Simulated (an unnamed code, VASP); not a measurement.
# InSe: VASP beside the unnamed code, part 2 of 3

Aim: how closely do two programs agree when they are given the same cell, functional and k mesh? The cell is taken from a series of VASP runs on this material, whose earlier steps may have relaxed, scaled or displaced it; both programs get it as it stands.

VASP 6.6.1 and the unnamed code.

So far. Step 2 (VASP: band structure, LDA): The run ends at a pressure of -1.01 GPa, with forces up to 0.0026 eV/Å.

### 4. Side by side

Known differences besides the potentials themselves: the two LDA forms differ slightly; the data sets hold 58 valence electrons in the unnamed code (default PAW (the set named soft_2) files) and 38 in VASP; the cutoff is 420 eV in the unnamed code and 350 eV in VASP; VASP's log shows a relativistic correction to its local exchange, the unnamed code's none. Total energies have different zeros and are not compared.

Both answers:

| quantity | unnamed code | VASP | difference |
| --- | --- | --- | --- |
| pressure (GPa) | -0.92 | -1.01 | +0.09 |
| gap over the path points (eV) | 0.199 | 0.209 | -0.011 |

Levels at points of the path, from each program's valence-band top (eV; 4 filled, then empty):

| k (reciprocal lattice) | unnamed code | VASP |
| --- | --- | --- |
| 0.000 0.000 0.000 | -1.36 -1.36 -1.26 -1.26 1.55 1.89 4.20 | -1.38 -1.38 -1.28 -1.28 1.55 1.89 4.18 |
| 0.167 0.000 0.000 | -1.87 -1.69 -1.55 -1.11 2.01 2.54 3.55 | -1.88 -1.71 -1.56 -1.12 2.02 2.53 3.55 |
| 0.333 0.000 0.000 | -2.21 -2.14 -2.07 -1.29 1.34 1.93 3.67 | -2.22 -2.15 -2.09 -1.29 1.34 1.93 3.65 |
| 0.500 0.000 0.000 | -2.47 -2.42 -2.31 -1.76 1.03 1.85 3.58 | -2.48 -2.43 -2.33 -1.76 1.03 1.85 3.57 |
| 0.500 0.040 -0.040 | -2.80 -2.58 -2.28 -1.69 1.26 2.02 3.63 | -2.81 -2.59 -2.29 -1.69 1.26 2.03 3.62 |
| 0.500 0.100 -0.100 | -3.51 -3.03 -2.20 -1.62 1.89 2.24 3.17 | -3.52 -3.04 -2.20 -1.63 1.88 2.25 3.16 |
| 0.500 0.160 -0.160 | -3.80 -2.75 -2.25 -1.78 1.67 2.35 3.15 | -3.82 -2.75 -2.25 -1.78 1.66 2.37 3.15 |
| 0.785 0.500 0.215 | -3.54 -2.53 -2.50 -1.91 1.61 2.46 3.50 | -3.56 -2.53 -2.50 -1.91 1.60 2.47 3.50 |
| 0.678 0.500 0.322 | -3.03 -2.75 -2.35 -0.92 2.33 2.54 3.91 | -3.04 -2.76 -2.36 -0.92 2.34 2.54 3.90 |
| 0.571 0.500 0.429 | -2.11 -1.65 -1.36 -0.12 1.17 2.62 3.53 | -2.12 -1.67 -1.38 -0.12 1.18 2.62 3.51 |

At this near-relaxed geometry the largest component of a force difference is 28 meV/Å. Among the levels compared at these points, filled levels agree within 17 meV and empty ones within 16 meV. The unnamed code's pressure holds a Pulay correction of 0.03 GPa; VASP's holds none.

### 5. Further runs

Further runs change the set-up of one program: the unnamed code's method, potentials or start, or VASP's data sets, cutoff or form of LDA. The table gives the unnamed code less VASP for each quantity, since a change that brings one quantity closer may part another.

| run | r.m.s. force difference (meV/Å) | pressure (GPa) | gap over the path points (eV) |
| --- | --- | --- | --- |
| as above | 13 | 0.088 | -0.011 |
| cores kept as stored | 9.9 | 0.12 | -0.0089 |
| unnamed code's larger PAW set (cutoff 620 eV) | 12 | 0.095 | -0.0093 |
| norm-conserving potentials (cutoff 1170 eV) | 15 | 0.071 | -0.017 |

Wall times of the further runs, in the table's order: the unnamed code 16 s, the unnamed code 43 s and the unnamed code 71 s, on 2 threads of Arm Neoverse N1, shared host.

### 6. The unnamed code: band structure, PBE

Levels along a path test the potential and the projectors away from the mesh points.

The cell is taken from a series of VASP runs on this material, whose earlier steps may have relaxed, scaled or displaced it; both programs get it as it stands.

Input file input.yaml:

```yaml
crystal:
  lattice:
    - [2.0, 1.1547005384, 8.3166666667]
    - [-2.0, 1.1547005384, 8.3166666667]
    - [0.0, -2.3094010768, 8.3166666667]
  atoms:
    - { symbol: In, position: [0.888632081, 0.888632081, 0.888632081] }
    - { symbol: In, position: [0.9991623612, 0.9991623612, 0.9991623612] }
    - { symbol: Se, position: [0.1713962895, 0.1713962895, 0.1713962895] }
    - { symbol: Se, position: [0.3831092683, 0.3831092683, 0.3831092683] }
hamiltonian:
  xc: pbe
  pseudopotentials: { kind: paw }
kpoints:
  mp_grid: { grid: [6, 6, 6] }
  band_path:
    path:
      - [0.0, 0.0, 0.0]
      - [0.16667, 0.0, 0.0]
      - [0.33333, 0.0, 0.0]
      - [0.5, 0.0, 0.0]
      - [0.5, 0.03989, -0.03989]
      - [0.5, 0.09973, -0.09973]
      - [0.5, 0.15957, -0.15957]
      - [0.78487, 0.5, 0.21513]
      - [0.67805, 0.5, 0.32195]
      - [0.57122, 0.5, 0.42878]
      - [0.5, 0.5, 0.5]
      - [0.33333, 0.33333, 0.33333]
      - [0.16667, 0.16667, 0.16667]
      - [0.0, 0.0, 0.0]
      - [0.0755, 0.0, -0.0755]
      - [0.22651, 0.0, -0.22651]
      - [0.33976, 0.0, -0.33976]
      - [0.62463, 0.37537, 0.0]
      - [0.57122, 0.42878, 0.0]
      - [0.5178, 0.4822, 0.0]
      - [0.5178, 0.5178, 0.01995]
      - [0.57122, 0.57122, 0.07979]
      - [0.62463, 0.62463, 0.13963]
      - [0.66024, 0.66024, 0.17952]
      - [0.60683, 0.60683, 0.28635]
      - [0.55341, 0.55341, 0.39317]
      - [0.5, 0.5, 0.5]
      - [0.57122, 0.0755, 0.0755]
      - [0.67805, 0.18876, 0.18876]
      - [0.82048, 0.33976, 0.33976]
    npoints: 1
scf:
  occupations: { method: gaussian, width: 0.03 }
  n_extra_bands: 8
output:
  forces: true
  stress: true
  eigenvalues: true
```

Run with:

```console
dft run input.yaml --threads 2 --pin off --max-ram 4608MiB --backend cpu --events-out ev --progress --plain --runs-dir out
```

Numbers of over 12 decimals in the logs are rounded to 6 here.

Log:

```text
[...]
Crystal: 4 atoms, lattice volume = 115.239 Å³
Basis set: ecut = 420 eV, 2283 PW (Γ), FFT grids on a1−a3, a2−a3, a3, exchange–correlation on 54×54×120 points (8 copies of the dense FFT grid, shifted against one another)
Bands: 37, of which v1, the nominal top of the filled ones, is band 29 counted from 1 (28 counted from 0)
Symmetry: 6 space group operations
[...]
k-point 0: bands = [... 25 lower, 6.1387, 6.1387, 6.2367, 6.2367, 9.2042, 9.5922, 11.7954, 11.7954, ... 4 higher]
  k-point 1: bands = [... 25 lower, 5.6419, 5.8142, 5.9556, 6.4205, 9.6572, 10.1903, 11.1906, 12.0361, ... 4 higher]
  k-point 2: bands = [... 25 lower, 5.3100, 5.3816, 5.4391, 6.2474, 8.9805, 9.5768, 11.2965, 11.7410, ... 4 higher]
  k-point 31: bands = [... 25 lower, 6.0616, 6.3216, 6.3216, 7.5113, 7.9358, 9.6278, 11.7075, 11.7075, ... 4 higher]
[key lines of the parts left out:]
SCF converged after 7 iterations
Free energy (F): -22135.838173 eV
Fermi energy:    7.723563 eV
P = ⅓ Tr σ = 3.4385 GPa (34.385 kbar)
```

The job ended after 16 s (2 threads of Arm Neoverse N1, shared host; peak memory 0.4 GiB).

### 7. VASP: band structure, PBE

The same cell, functional, mesh and smearing now go to VASP, with its own data sets and cutoff.

Input file INCAR:

```
SYSTEM = InSe
PREC = Accurate
ENCUT = 350
EDIFF = 1E-06
NELM = 100
ISMEAR = 0
SIGMA = 0.03
LREAL = .FALSE.
ALGO = Normal
GGA = PE
NBANDS = 33
LORBIT = 11
LWAVE = .FALSE.
LCHARG = .FALSE.
KPAR = 8
LASPH = .TRUE.
```

Input file POSCAR:

```
InSe
1.0
    2.0000000000      1.1547005384      8.3166666667
   -2.0000000000      1.1547005384      8.3166666667
    0.0000000000     -2.3094010768      8.3166666667
In Se
2 2
Direct
    0.8886320810      0.8886320810      0.8886320810
    0.9991623612      0.9991623612      0.9991623612
    0.1713962895      0.1713962895      0.1713962895
    0.3831092683      0.3831092683      0.3831092683
```

Input file KPOINTS:

```
Automatic mesh
0
Gamma
6 6 6
0 0 0
```

Input file KPOINTS_OPT:

```
Line mode
10
Line-mode
Reciprocal
  0.00000000   0.00000000   0.00000000 GAMMA
  0.50000000   0.00000000   0.00000000 L

  0.50000000   0.00000000   0.00000000 L
  0.50000000   0.17951802  -0.17951802 B1

  0.82048198   0.50000000   0.17951802 B
  0.50000000   0.50000000   0.50000000 Z

  0.50000000   0.50000000   0.50000000 Z
  0.00000000   0.00000000   0.00000000 GAMMA

  0.00000000   0.00000000   0.00000000 GAMMA
  0.33975901   0.00000000  -0.33975901 X

  0.66024099   0.33975901   0.00000000 Q
  0.50000000   0.50000000   0.00000000 F

  0.50000000   0.50000000   0.00000000 F
  0.66024099   0.66024099   0.17951802 P1

  0.66024099   0.66024099   0.17951802 P1
  0.50000000   0.50000000   0.50000000 Z

  0.50000000   0.00000000   0.00000000 L
  0.82048198   0.33975901   0.33975901 P
```

PAW data sets: In_d and Se (PBE family, release 64).

Run with:

```console
mpirun -np 8 vasp_std
```

Log:

```text
[banner, memory and clock lines left out]
running    8 mpi-ranks, on    1 nodes
[...]
[... a notice as in an earlier step ...]

 LDA part: xc-table for (Slater+PW92), standard interpolation
 POSCAR, INCAR and KPOINTS ok, starting setup
[...]
entering main loop
       N       E                     dE             d eps       ncg     rms          rms(c)
DAV:   1     0.309073091491E+03    0.30907E+03   -0.13167E+04  2136   0.963E+02
DAV:   2     0.201751901640E+02   -0.28890E+03   -0.27496E+03  2200   0.295E+02
DAV:   3    -0.131298435459E+02   -0.33305E+02   -0.32784E+02  2580   0.113E+02
DAV:   4    -0.144884515438E+02   -0.13586E+01   -0.13558E+01  2496   0.240E+01
[...]
DAV:  13    -0.141048045614E+02   -0.43363E-05   -0.59880E-06  2090   0.104E-02    0.862E-03
DAV:  14    -0.141048062526E+02   -0.16912E-05   -0.31088E-06  2067   0.148E-02    0.245E-03
DAV:  15    -0.141048063011E+02   -0.48470E-07   -0.24295E-07  1807   0.468E-03
   1 F= -.14104806E+02 E0= -.14104806E+02  d E =-.500917E-15
 Start KPOINTS_OPT (optional k-point list driver)
k-point batch [1-32\90]
       N       E                     dE             ncg
DAV:   1     0.312943683096E+04   -0.18309E+05     2128
DAV:   2    -0.603827293277E+04   -0.91677E+04     2168
DAV:   3    -0.713623304768E+04   -0.10980E+04     2607
DAV:   4    -0.718244985619E+04   -0.46217E+02     2536
DAV:   5    -0.718457710417E+04   -0.21272E+01     3360
DAV:   6    -0.718459967172E+04   -0.22568E-01     2573
DAV:   7    -0.718460090621E+04   -0.12345E-02     3280
DAV:   8    -0.718460092660E+04   -0.20394E-04     2591
DAV:   9    -0.718460092723E+04   -0.62797E-06     1744
[...]
k-point batch [65-90\90]
       N       E                     dE             ncg
DAV:   1     0.835267690359E+04   -0.17999E+05     1716
DAV:   2     0.949126192497E+03   -0.74036E+04     1749
DAV:   3     0.943170337944E+02   -0.85481E+03     2073
DAV:   4     0.596483989545E+02   -0.34669E+02     2144
DAV:   5     0.579280760491E+02   -0.17203E+01     2672
DAV:   6     0.579033893586E+02   -0.24687E-01     2199
DAV:   7     0.579023134269E+02   -0.10759E-02     2560
DAV:   8     0.579022913079E+02   -0.22119E-04     2240
DAV:   9     0.579022907213E+02   -0.58655E-06     1416
```

OUTCAR, selected parts (step 7):

```text
  Total        2.3218607      2.3218607      2.4066212      0.0000000      0.0000000      0.0000000
  in kB       32.2809895     32.2809895     33.4594202      0.0000000      0.0000000      0.0000000
  external PRESSURE =      32.6737997 kB  Pullay stress =       0.0000000 kB

 POSITION                                       TOTAL-FORCE (eV/Angst)
 -----------------------------------------------------------------------------------
      0.00000      0.00000     22.17137         0.000000     -0.000000      0.095893
      0.00000      0.00000     24.92910         0.000000      0.000000     -0.095333
      0.00000      0.00000      4.27634         0.000000      0.000000     -0.302503
      0.00000      0.00000      9.55858         0.000000      0.000000      0.301943
 -----------------------------------------------------------------------------------
    total drift:                               -0.000000      0.000000      0.000243

  FREE ENERGIE OF THE ION-ELECTRON SYSTEM (eV)
  ---------------------------------------------------
  free  energy   TOTEN  =       -14.1048063011 eV

  energy  without entropy=      -14.1048063011  energy(sigma->0) =      -14.10480630

[... 2 parts as in an earlier step ...]

[... 1 further part left out ...]
[key lines of the parts left out:]
E-fermi :   4.4428
```

The run ends at a pressure of 3.27 GPa, with forces up to 0.30 eV/Å.

### 8. Differences

Compared:

| quantity | unnamed code | VASP | difference |
| --- | --- | --- | --- |
| pressure (GPa) | 3.44 | 3.27 | +0.17 |
| gap over the path points (eV) | 0.424 | 0.410 | +0.014 |

Forces (eV/Å; atoms numbered as in POSCAR):

| atom | unnamed code x, y, z | VASP x, y, z |
| --- | --- | --- |
| In1 | 0.000, 0.000, 0.079 | 0.000, 0.000, 0.096 |
| In2 | 0.000, 0.000, -0.078 | 0.000, 0.000, -0.095 |
| Se3 | 0.000, 0.000, -0.286 | 0.000, 0.000, -0.303 |
| Se4 | 0.000, 0.000, 0.285 | 0.000, 0.000, 0.302 |

Levels at points of the path, from each program's valence-band top (eV; 4 filled, then empty):

| k (reciprocal lattice) | unnamed code | VASP |
| --- | --- | --- |
| 0.000 0.000 0.000 | -1.37 -1.37 -1.27 -1.27 1.69 2.08 4.28 | -1.38 -1.38 -1.28 -1.28 1.68 2.07 4.27 |
| 0.167 0.000 0.000 | -1.87 -1.70 -1.56 -1.09 2.15 2.68 3.68 | -1.88 -1.71 -1.56 -1.09 2.13 2.67 3.67 |
| 0.333 0.000 0.000 | -2.20 -2.13 -2.07 -1.26 1.47 2.07 3.79 | -2.21 -2.13 -2.08 -1.26 1.46 2.06 3.77 |
| 0.500 0.000 0.000 | -2.44 -2.41 -2.31 -1.73 1.15 1.99 3.70 | -2.45 -2.42 -2.32 -1.73 1.14 1.97 3.69 |
| 0.500 0.040 -0.040 | -2.78 -2.57 -2.26 -1.67 1.37 2.15 3.75 | -2.79 -2.58 -2.27 -1.67 1.36 2.14 3.74 |
| 0.500 0.100 -0.100 | -3.48 -3.01 -2.18 -1.61 1.96 2.37 3.27 | -3.49 -3.02 -2.18 -1.61 1.96 2.36 3.26 |
| 0.500 0.160 -0.160 | -3.77 -2.73 -2.23 -1.75 1.75 2.48 3.25 | -3.78 -2.73 -2.24 -1.75 1.74 2.48 3.24 |
| 0.785 0.500 0.215 | -3.51 -2.52 -2.48 -1.87 1.69 2.58 3.58 | -3.52 -2.52 -2.49 -1.87 1.69 2.58 3.58 |
| 0.678 0.500 0.322 | -3.01 -2.73 -2.34 -0.90 2.44 2.63 4.01 | -3.02 -2.73 -2.35 -0.90 2.44 2.62 4.00 |
| 0.571 0.500 0.429 | -2.10 -1.66 -1.37 -0.12 1.34 2.77 3.63 | -2.11 -1.66 -1.38 -0.12 1.33 2.76 3.62 |

The forces differ by 9.7 meV/Å r.m.s., which is 7.5 % of the r.m.s. force of 0.13 eV/Å (both taken over all components). Among the levels compared at these points, filled levels agree within 10 meV and empty ones within 19 meV.

### 9. The unnamed code: band structure, LDA, spin-orbit coupling

Levels along a path test the potential and the projectors away from the mesh points.

The cell is taken from a series of VASP runs on this material, whose earlier steps may have relaxed, scaled or displaced it; both programs get it as it stands.

Changes to input.yaml since step 6:

```diff
@@ -11,4 +11,7 @@
 hamiltonian:
-  xc: pbe
-  pseudopotentials: { kind: paw }
+  xc: lda
+  pseudopotentials: { kind: paw_fr }
+magnetization:
+  noncollinear: true
+  spin_orbit: true
 kpoints:
@@ -50,3 +53,3 @@
   occupations: { method: gaussian, width: 0.03 }
-  n_extra_bands: 8
+  n_extra_bands: 16
 output:
@@ -55 +58,5 @@
   eigenvalues: true
+  write_density: true
+  write_potential: true
+  elf: true
+  volumetric_format: npy
```

Run with:

```console
dft run input.yaml --threads 2 --pin off --max-ram 4608MiB --backend cpu --events-out ev --progress --plain --runs-dir out
```

Log:

```text
[...]
non-collinear run that drives no moment, with spin-orbit: no starting moment large enough to seed its density (crystal.atoms[].spin), no starting occupations that ask for one, no magnetisation constraint and no magnetic field, so the semilocal B_xc is pinned to zero
Crystal: 4 atoms, lattice volume = 115.239 Å³
[...]
k-point 0: bands = [... 54 lower, 5.9705, 5.9705, 6.0742, 6.0742, 8.7465, 8.7465, 9.0720, 9.0720, ... 12 higher]
  k-point 1: bands = [... 54 lower, 5.6559, 5.6646, 6.1002, 6.1053, 9.2007, 9.2045, 9.7073, 9.7222, ... 12 higher]
  k-point 2: bands = [... 54 lower, 5.1731, 5.1794, 5.9059, 5.9212, 8.5230, 8.5436, 9.1060, 9.1309, ... 12 higher]
  k-point 31: bands = [... 54 lower, 6.1603, 6.1603, 7.2201, 7.2201, 7.3952, 7.3952, 9.1222, 9.1222, ... 12 higher]
[key lines of the parts left out:]
SCF converged after 10 iterations
Magnetization: |M| = 0.0000 μB,  M = (+0.0000, +0.0000, +0.0000) μB
Free energy (F): -21686.730139 eV
Fermi energy:    7.307668 eV
P = ⅓ Tr σ = -0.9615 GPa (-9.615 kbar)
```

Wall time 2.2 min (2 threads); peak memory 0.96 GiB.

### 10. VASP: band structure, LDA, spin-orbit coupling

The same cell, functional (in two slightly different forms), mesh and smearing now go to VASP, with its own data sets and cutoff.

Input file INCAR:

```
SYSTEM = InSe
PREC = Accurate
ENCUT = 350
EDIFF = 1E-06
NELM = 100
ISMEAR = 0
SIGMA = 0.03
LREAL = .FALSE.
ALGO = Normal
GGA = CA
LNONCOLLINEAR = .TRUE.
MAGMOM = 0 0 0 0 0 0 0 0 0 0 0 0
NBANDS = 50
GGA_COMPAT = .FALSE.
LASPH = .TRUE.
LSORBIT = .TRUE.
LORBIT = 11
LWAVE = .FALSE.
LCHARG = .FALSE.
KPAR = 8
```

POSCAR is that of step 7.

KPOINTS is that of step 7.

KPOINTS_OPT is that of step 7.

PAW data sets: In_d and Se (LDA family, release 64).

Run with:

```console
mpirun -np 8 vasp_ncl
```

Log:

```text
[banner, memory and clock lines left out]
running    8 mpi-ranks, on    1 nodes
[...]
[... a notice as in an earlier step ...]

 LDA part: xc-table for (Slater(with rela. corr.)+CA(PZ))
 , standard interpolation
 POSCAR, INCAR and KPOINTS ok, starting setup
[...]
entering main loop
       N       E                     dE             d eps       ncg     rms          rms(c)
DAV:   1     0.339640065774E+03    0.33964E+03   -0.13414E+04  5600   0.130E+03
DAV:   2     0.324120556146E+02   -0.30723E+03   -0.29570E+03  5712   0.372E+02
DAV:   3    -0.141662382785E+02   -0.46578E+02   -0.44944E+02  6802   0.169E+02
DAV:   4    -0.171362389495E+02   -0.29700E+01   -0.29454E+01  6758   0.426E+01
[...]
DAV:  11    -0.167693818997E+02   -0.11934E-04   -0.21208E-04  8088   0.174E-01    0.527E-02
DAV:  12    -0.167693836573E+02   -0.17577E-05   -0.31658E-05  8278   0.393E-02    0.288E-02
DAV:  13    -0.167693827662E+02    0.89114E-06   -0.64776E-06  6482   0.186E-02
   1 F= -.16769383E+02 E0= -.16769383E+02  d E =-.131719E-07  mag=    -0.0000     0.0000     0.0000
 Start KPOINTS_OPT (optional k-point list driver)
k-point batch [1-56\90]
       N       E                     dE             ncg
DAV:   1     0.707474543109E+04   -0.24097E+05     5624
DAV:   2    -0.100115475207E+05   -0.17086E+05     5712
DAV:   3    -0.126769247279E+05   -0.26654E+04     6810
DAV:   4    -0.128439397058E+05   -0.16701E+03     6808
[...]
DAV:   8    -0.128512584655E+05   -0.18575E-03     8506
DAV:   9    -0.128512584726E+05   -0.70475E-05     5552
DAV:  10    -0.128512584732E+05   -0.65991E-06     4356
k-point batch [57-90\90]
       N       E                     dE             ncg
DAV:   1     0.152668221124E+05   -0.23328E+05     3408
DAV:   2     0.490216969325E+04   -0.10365E+05     3538
DAV:   3     0.333456508224E+04   -0.15676E+04     4082
DAV:   4     0.323624570226E+04   -0.98319E+02     3960
[...]
DAV:   8     0.323165424843E+04   -0.10392E-03     5088
DAV:   9     0.323165424444E+04   -0.39915E-05     3072
DAV:  10     0.323165424402E+04   -0.41725E-06     2240
```

(Continued in part 3 of 3.)

[Lines on the potential files, build, host, timing and source positions are cut from VASP's logs without a mark.]

[Logs are printed without paths, hosts, clocks, repeated set-up lines and the standing remarks that a program may print on its own settings, such as how far it seeks lower states.]

[Hosts, paths, dates, database ids (printed as entryN), source tags and the programs' standing remarks are cut or masked in the printed files.]
